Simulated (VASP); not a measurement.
# K2SnH6O6 (R-3) in VASP: electric field gradients with r2SCAN

Aim: the electric field gradients of K2SnH6O6 with r2SCAN.

Everything below comes from runs of VASP 6.6.1. Logs are shortened: lines on timing, memory, paths and dates and some standing lists are left out, and cuts for length are marked.

## 1. The cell of the first run

Symmetry: R-3, No. 148, trigonal system. Conventional cell: a = 6.541 Å, b = 6.541 Å, c = 12.813 Å, α = 90.00°, β = 90.00°, γ = 120.00°. Within 4.0 Å of K (site symmetry 3) lie 15 H at 2.72 to 3.86 Å and 12 O at 2.76 to 3.72 Å and 4 Sn at 3.71 to 3.82 Å and 3 K at 3.94 Å. Sn (site symmetry -3) has 6 O at 2.10 Å and 6 H at 2.60 Å within 2.8 Å. H (site symmetry 1) has 1 O at 0.99 Å within 1.3 Å. Within 1.3 Å of O (site symmetry 1) lie 1 H at 0.99 Å.

## 2. Electric field gradients, r2SCAN

POSCAR reads:

```
K2SnH6O6
1.0
    3.2704995310      1.8882237846      4.2710000000
   -3.2704995310      1.8882237846      4.2710000000
    0.0000000000     -3.7764475692      4.2710000000
K Sn H O
2 1 6 6
Direct
    0.2895964893      0.2895964893      0.2895964893
    0.7104035107      0.7104035107      0.7104035107
    0.0000000000      0.0000000000      0.0000000000
    0.2412438160      0.3632595897      0.8087864786
    0.8087864786      0.2412438160      0.3632595897
    0.3632595897      0.8087864786      0.2412438160
    0.7587561840      0.6367404103      0.1912135214
    0.1912135214      0.7587561840      0.6367404103
    0.6367404103      0.1912135214      0.7587561840
    0.3004768000      0.1825824881      0.7962941116
    0.7962941116      0.3004768000      0.1825824881
    0.1825824881      0.7962941116      0.3004768000
    0.6995232000      0.8174175119      0.2037058884
    0.2037058884      0.6995232000      0.8174175119
    0.8174175119      0.2037058884      0.6995232000
```

INCAR.step1 reads:

```
PREC     = Accurate       # precision mode
ENCUT    = 520            # plane-wave cutoff, eV
ISMEAR   = -1             # smearing method
SIGMA    = 0.02           # smearing width, eV
LREAL    = Auto         
LASPH    = T              # aspherical terms in the spheres
NELM     = 100            # most SCF steps
NBANDS   = 50             # bands
GGA      = PE             # functional
ALGO     = Normal         # electronic algorithm
EDIFF    = 1E-4           # SCF threshold, eV
LWAVE    = T              # write WAVECAR
LCHARG   = F              # write CHGCAR
```

INCAR.step2 reads:

```
PREC     = Accurate       # precision mode
ENCUT    = 520            # plane-wave cutoff, eV
EDIFF    = 1E-8           # SCF threshold, eV
ISMEAR   = -1             # smearing method
SIGMA    = 0.02           # smearing width, eV
LREAL    = Auto         
LASPH    = T              # aspherical terms in the spheres
NELM     = 100            # most SCF steps
ALGO     = Normal         # electronic algorithm
ISIF     = 2              # what is computed and relaxed
LWAVE    = F              # write WAVECAR
LCHARG   = F              # write CHGCAR
METAGGA  = R2SCAN         # meta-GGA
LMIXTAU  = T            
LEFG     = T            
NBANDS   = 50             # bands
ISTART   = 1
```

KPOINTS reads:

```
regular mesh
0
Gamma
  5 5 5
```

Potentials or basis: VASP PAW PBE potentials, release 64 (K_sv, Sn_d, H, O).

The run is started by

```console
$ cat potpaw_PBE.64/K_sv/POTCAR potpaw_PBE.64/Sn_d/POTCAR potpaw_PBE.64/H/POTCAR potpaw_PBE.64/O/POTCAR > POTCAR
$ cp INCAR.step1 INCAR
$ mpirun -np 1 vasp_std > vasp.out
$ cp INCAR.step2 INCAR
$ mpirun -np 1 vasp_std > vasp.out
```

OUTCAR:

```text
PREC = Accurate
   ENCUT = 520
   EDIFF = 1E-8
   ISMEAR = -1
   LREAL = Auto
   LASPH = T
   NELM = 100
   ISIF = 2
   METAGGA = R2SCAN
   ISTART = 1

 ion  position               nearest neighbor table
   1  0.290  0.290  0.290-  10 2.76  11 2.76  12 2.76   3 3.71
   2  0.710  0.710  0.710-  13 2.76  14 2.76  15 2.76   3 3.71
   3  0.000  0.000  0.000-  10 2.10  13 2.10  12 2.10  15 2.10  14 2.10  11 2.10   1 3.71   2 3.71

   4  0.241  0.363  0.809-  10 0.99
   5  0.809  0.241  0.363-  11 0.99
   6  0.363  0.809  0.241-  12 0.99
   7  0.759  0.637  0.191-  13 0.99
   8  0.191  0.759  0.637-  14 0.99
   9  0.637  0.191  0.759-  15 0.99
  10  0.300  0.183  0.796-   4 0.99   3 2.10   1 2.76
  11  0.796  0.300  0.183-   5 0.99   3 2.10   1 2.76
  12  0.183  0.796  0.300-   6 0.99   3 2.10   1 2.76
  13  0.700  0.817  0.204-   7 0.99   3 2.10   2 2.76
  14  0.204  0.700  0.817-   8 0.99   3 2.10   2 2.76
  15  0.817  0.204  0.700-   9 0.99   3 2.10   2 2.76

  LATTYP: Found a trigonal (rhomboedric) cell.
 ALAT       =     5.7011399950
 COS(alpha) =     0.3418350251

  Lattice vectors:

 A1 = (   3.2704995310,   1.8882237846,   4.2710000000)
 A2 = (  -3.2704995310,   1.8882237846,   4.2710000000)
 A3 = (   0.0000000000,  -3.7764475692,   4.2710000000)

Analysis of symmetry for initial positions (statically):
=====================================================================
 Subroutine PRICEL returns:
 Original cell was already a primitive cell.

 Routine SETGRP: Setting up the symmetry group for a
 trigonal (rhombohedral) supercell.

 Subroutine GETGRP returns: Found  6 space group operations
 (whereof  6 operations were pure point group operations)
 out of a pool of 12 trial point group operations.

The static configuration has the point symmetry S_6 .

Analysis of symmetry for dynamics (positions and initial velocities):
=====================================================================
 Subroutine PRICEL returns:
 Original cell was already a primitive cell.

 Routine SETGRP: Setting up the symmetry group for a
 trigonal (rhombohedral) supercell.

 Subroutine GETGRP returns: Found  6 space group operations
 (whereof  6 operations were pure point group operations)
 out of a pool of 12 trial point group operations.

The dynamic configuration has the point symmetry S_6 .

 Subroutine INISYM returns: Found  6 space group operations
 (whereof  6 operations are pure point group operations),
 and found     1 'primitive' translations

----------------------------------------------------------------------------------------

                                     Primitive cell

  volume of cell :     158.2517

  direct lattice vectors                    reciprocal lattice vectors
     3.270499531  1.888223785  4.271000000     0.152881844  0.088266374  0.078045735
    -3.270499531  1.888223785  4.271000000    -0.152881844  0.088266374  0.078045735
     0.000000000 -3.776447569  4.271000000     0.000000000 -0.176532748  0.078045735

  length of vectors
     5.701139995  5.701139995  5.701139995     0.193015408  0.193015408  0.193015408

  position of ions in fractional coordinates (direct lattice)
     0.289596489  0.289596489  0.289596489
     0.710403511  0.710403511  0.710403511
     0.000000000  0.000000000  0.000000000
     0.241243816  0.363259590  0.808786479
     0.808786479  0.241243816  0.363259590
     0.363259590  0.808786479  0.241243816
     0.758756184  0.636740410  0.191213521
     0.191213521  0.758756184  0.636740410
     0.636740410  0.191213521  0.758756184
     0.300476800  0.182582488  0.796294112
     0.796294112  0.300476800  0.182582488
     0.182582488  0.796294112  0.300476800
     0.699523200  0.817417512  0.203705888
     0.203705888  0.699523200  0.817417512
     0.817417512  0.203705888  0.699523200

  ion indices of the primitive-cell ions
   primitive index   ion index
                 1           1
                 2           2
                 3           3
                 4           4
[... 103 lines left out ...]
  Fermi-wavevector in a.u.,A,eV,Ry     =   1.270679  2.401236 21.968318  1.614626
  Thomas-Fermi vector in A             =   2.403654
   LORBIT       =      0    0 simple, 1 ext, 2 COOP (PROOUT), +10 PAW based schemes
   METAGGA = R2SCAN    functional components
   LHFCALC =     F    Hartree Fock is set to
   AEXX    =    0.0000 exact exchange contribution
   IVDW    =     0    specifies the selected vdW correction
   LEPSILON=     F    determine dielectric tensor
   LRPA    =     F    only Hartree local field effects (RPA)
 non-spin polarized calculation
  energy-cutoff  :      520.00
  volume of cell :      158.25
 maximum number of plane-waves:      4283
   NGX = 21   NGY = 21   NGZ = 21

 number of electron      73.9999982 magnetization

 Free energy of the ion-electron system (eV)
  ---------------------------------------------------
  ext. energy  EPLUGINS =         0.00000000
  ---------------------------------------------------
  free energy    TOTEN  =      -115.08461170 eV

  energy without entropy =     -115.08461170  energy(sigma->0) =     -115.08461170

 E-fermi :   0.0698     XC(G=0):  -9.8551

 val. band max:       -0.4536262629   @ k =   0.0000   0.0000   0.0000
 cond. band min:       3.9376313674   @ k =   0.0000   0.0000   0.0000
 fundamental gap:      4.3912576303
 Fermi energy:         0.0698006185

 k-point     1 :       0.0000    0.0000    0.0000
  band No.  band energies     occupation
      1     -28.6533      2.00000
      2     -28.6275      2.00000
      3     -20.6933      2.00000
      4     -20.6933      2.00000
      5     -19.9470      2.00000
      6     -19.9470      2.00000
[... 1185 lines left out ...]
     48      11.1791      0.00000
     49      11.4373      0.00000
 [bands above 49 left out]

------------------------ aborting loop because EDIFF is reached ----------------------------------------

  FORCE on cell =-STRESS in cart. coord.  units (eV):
  Direction    XX          YY          ZZ          XY          YZ          ZX
  --------------------------------------------------------------------------------------
  -------------------------------------------------------------------------------------
  Total       -2.0869327     -2.0869327     -2.8806113     -0.0000165      0.0000000     -0.0000000
  in kB      -21.1285965    -21.1285965    -29.1639849     -0.0001668      0.0000000     -0.0000000
  external PRESSURE =     -23.8070593 kB  Pullay stress =       0.0000000 kB

 VOLUME and BASIS-vectors are now :
 -----------------------------------------------------------------------------
  energy-cutoff  :      520.00
  volume of cell :      158.25
      direct lattice vectors                 reciprocal lattice vectors
     3.270499531  1.888223785  4.271000000     0.152881844  0.088266374  0.078045735
    -3.270499531  1.888223785  4.271000000    -0.152881844  0.088266374  0.078045735
     0.000000000 -3.776447569  4.271000000     0.000000000 -0.176532748  0.078045735

 POSITION                                       TOTAL-FORCE (eV/Angst)
 -----------------------------------------------------------------------------------
      0.00000      0.00000      3.71060         0.000000      0.000000     -0.056861
      0.00000      0.00000      9.10240         0.000000      0.000000      0.056861
      0.00000      0.00000      0.00000         0.000000      0.000000     -0.000000
     -0.39905     -1.91290      6.03616         0.226496     -0.023928     -0.144899
      1.85615      0.61086      6.03616        -0.092525      0.208115     -0.144899
     -1.45710      1.30204      6.03616        -0.133970     -0.184187     -0.144899
      0.39905      1.91290      6.77684        -0.226496      0.023928      0.144899
     -1.85615     -0.61086      6.77684         0.092525     -0.208115      0.144899
      1.45710     -1.30204      6.77684         0.133970      0.184187      0.144899
      0.38557     -2.09504      5.46412        -0.266994     -0.203232      0.017978
      1.62157      1.38144      5.46412         0.309501     -0.129608      0.017978
     -2.00714      0.71360      5.46412        -0.042507      0.332840      0.017978
     -0.38557      2.09504      7.34888         0.266994      0.203232     -0.017978
     -1.62157     -1.38144      7.34888        -0.309501      0.129608     -0.017978
      2.00714     -0.71360      7.34888         0.042507     -0.332840     -0.017978
 -----------------------------------------------------------------------------------
    total drift:                               -0.000000      0.000000     -0.000000

  FREE ENERGIE OF THE ION-ELECTRON SYSTEM (eV)
  ---------------------------------------------------
  free  energy   TOTEN  =      -115.0846117046 eV

  energy  without entropy=     -115.0846117046  energy(sigma->0) =     -115.08461170

 Electric field gradients (V/A^2)
---------------------------------------------------------------------
 ion       V_xx      V_yy      V_zz      V_xy      V_xz      V_yz
---------------------------------------------------------------------
   1       3.789     3.789    -7.578    -0.000     0.000    -0.000
   2       3.789     3.789    -7.578    -0.000     0.000    -0.000
   3      11.621    11.621   -23.242    -0.000     0.000     0.000
   4      15.723   -15.066    -0.656    -7.234   -23.159     5.982
   5     -13.634    14.290    -0.656    -9.715     6.399   -23.047
   6      -1.105     1.761    -0.656    16.949    16.760    17.065
   7      15.723   -15.066    -0.656    -7.234   -23.159     5.982
   8     -13.634    14.290    -0.656    -9.715     6.399   -23.047
   9      -1.105     1.761    -0.656    16.949    16.760    17.065
  10      32.300   -29.341    -2.959    -6.705   -68.358    69.015
  11     -19.738    22.697    -2.959   -23.339   -25.590   -93.707
  12      -8.124    11.083    -2.959    30.044    93.947    24.692
  13      32.300   -29.341    -2.959    -6.705   -68.358    69.015
  14     -19.738    22.697    -2.959   -23.339   -25.590   -93.707
  15      -8.124    11.083    -2.959    30.044    93.947    24.692
---------------------------------------------------------------------

 Electric field gradients after diagonalization (V/A^2)
 (convention: |V_zz| > |V_xx| > |V_yy|)
----------------------------------------------------------------------
 ion       V_xx      V_yy      V_zz     asymmetry (V_yy - V_xx)/ V_zz
----------------------------------------------------------------------
   1       3.789     3.789    -7.578       0.000
   2       3.789     3.789    -7.578       0.000
   3      11.621    11.621   -23.242       0.000
   4     -17.645   -16.242    33.887       0.041
   5     -17.645   -16.242    33.887       0.041
   6     -17.645   -16.242    33.887       0.041
   7     -17.645   -16.242    33.887       0.041
   8     -17.645   -16.242    33.887       0.041
   9     -17.645   -16.242    33.887       0.041
  10     -99.705    -4.749   104.455       0.909
  11     -99.705    -4.749   104.455       0.909
  12     -99.705    -4.749   104.455       0.909
  13     -99.705    -4.749   104.455       0.909
  14     -99.705    -4.749   104.455       0.909
  15     -99.705    -4.749   104.455       0.909
----------------------------------------------------------------------

           NMR quadrupolar parameters

 Cq : quadrupolar parameter    Cq=e*Q*V_zz/h
 eta: asymmetry parameters     (V_yy - V_xx)/ V_zz
 Q  : nuclear electric quadrupole moment in mb (millibarn)
----------------------------------------------------------------------
 ion       Cq(MHz)       eta       Q (mb)
----------------------------------------------------------------------
   1      -0.018       0.000       1.000
   2      -0.018       0.000       1.000
   3      -0.056       0.000       1.000
   4       0.082       0.041       1.000
   5       0.082       0.041       1.000
   6       0.082       0.041       1.000
   7       0.082       0.041       1.000
   8       0.082       0.041       1.000
   9       0.082       0.041       1.000
  10       0.253       0.909       1.000
  11       0.253       0.909       1.000
  12       0.253       0.909       1.000
  13       0.253       0.909       1.000
  14       0.253       0.909       1.000
  15       0.253       0.909       1.000
----------------------------------------------------------------------
```

It took 26 min on 1 thread of AMD EPYC 7R43 (Zen 3), shared host; peak memory 0.31 GiB.

Results:

```
Free energy                             : -115.0846 eV
Pressure                                : -2.4 GPa
Largest force                           : 0.336 eV/Å
Band gap on the k mesh                  : 4.39 eV
Largest electric field gradient by atom : K -7.6; Sn -23.2; H +33.9; O +104.5 V/Å²
```

Forces in eV/Å, atoms in the order of the input:
```
K    0.000  0.000 -0.057
K    0.000  0.000  0.057
Sn   0.000  0.000  0.000
H    0.226 -0.024 -0.145
H   -0.093  0.208 -0.145
H   -0.134 -0.184 -0.145
H   -0.226  0.024  0.145
H    0.093 -0.208  0.145
H    0.134  0.184  0.145
O   -0.267 -0.203  0.018
O    0.310 -0.130  0.018
O   -0.043  0.333  0.018
O    0.267  0.203 -0.018
O   -0.310  0.130 -0.018
O    0.043 -0.333 -0.018
```

Electric field gradients, principal values (V/Å²):
| atom | least | middle | greatest (by size) |
| --- | --- | --- | --- |
| 1 K | 3.789 | 3.789 | -7.578 |
| 2 K | 3.789 | 3.789 | -7.578 |
| 3 Sn | 11.621 | 11.621 | -23.242 |
| 4 H | -16.242 | -17.645 | 33.887 |
| 5 H | -16.242 | -17.645 | 33.887 |
| 6 H | -16.242 | -17.645 | 33.887 |
| 7 H | -16.242 | -17.645 | 33.887 |
| 8 H | -16.242 | -17.645 | 33.887 |
| 9 H | -16.242 | -17.645 | 33.887 |
| 10 O | -4.749 | -99.705 | 104.455 |
| 11 O | -4.749 | -99.705 | 104.455 |
| 12 O | -4.749 | -99.705 | 104.455 |
| 13 O | -4.749 | -99.705 | 104.455 |
| 14 O | -4.749 | -99.705 | 104.455 |
| 15 O | -4.749 | -99.705 | 104.455 |

Caveat: without QUAD_EFG the Cq values of the log hold for a quadrupole moment of 1 mb, not for the nuclei; the PAW data sets were made with another functional, which shifts forces and pressure a little; spin-orbit coupling is left out, which moves the levels of the heavy elements. A k mesh can miss the band edges.
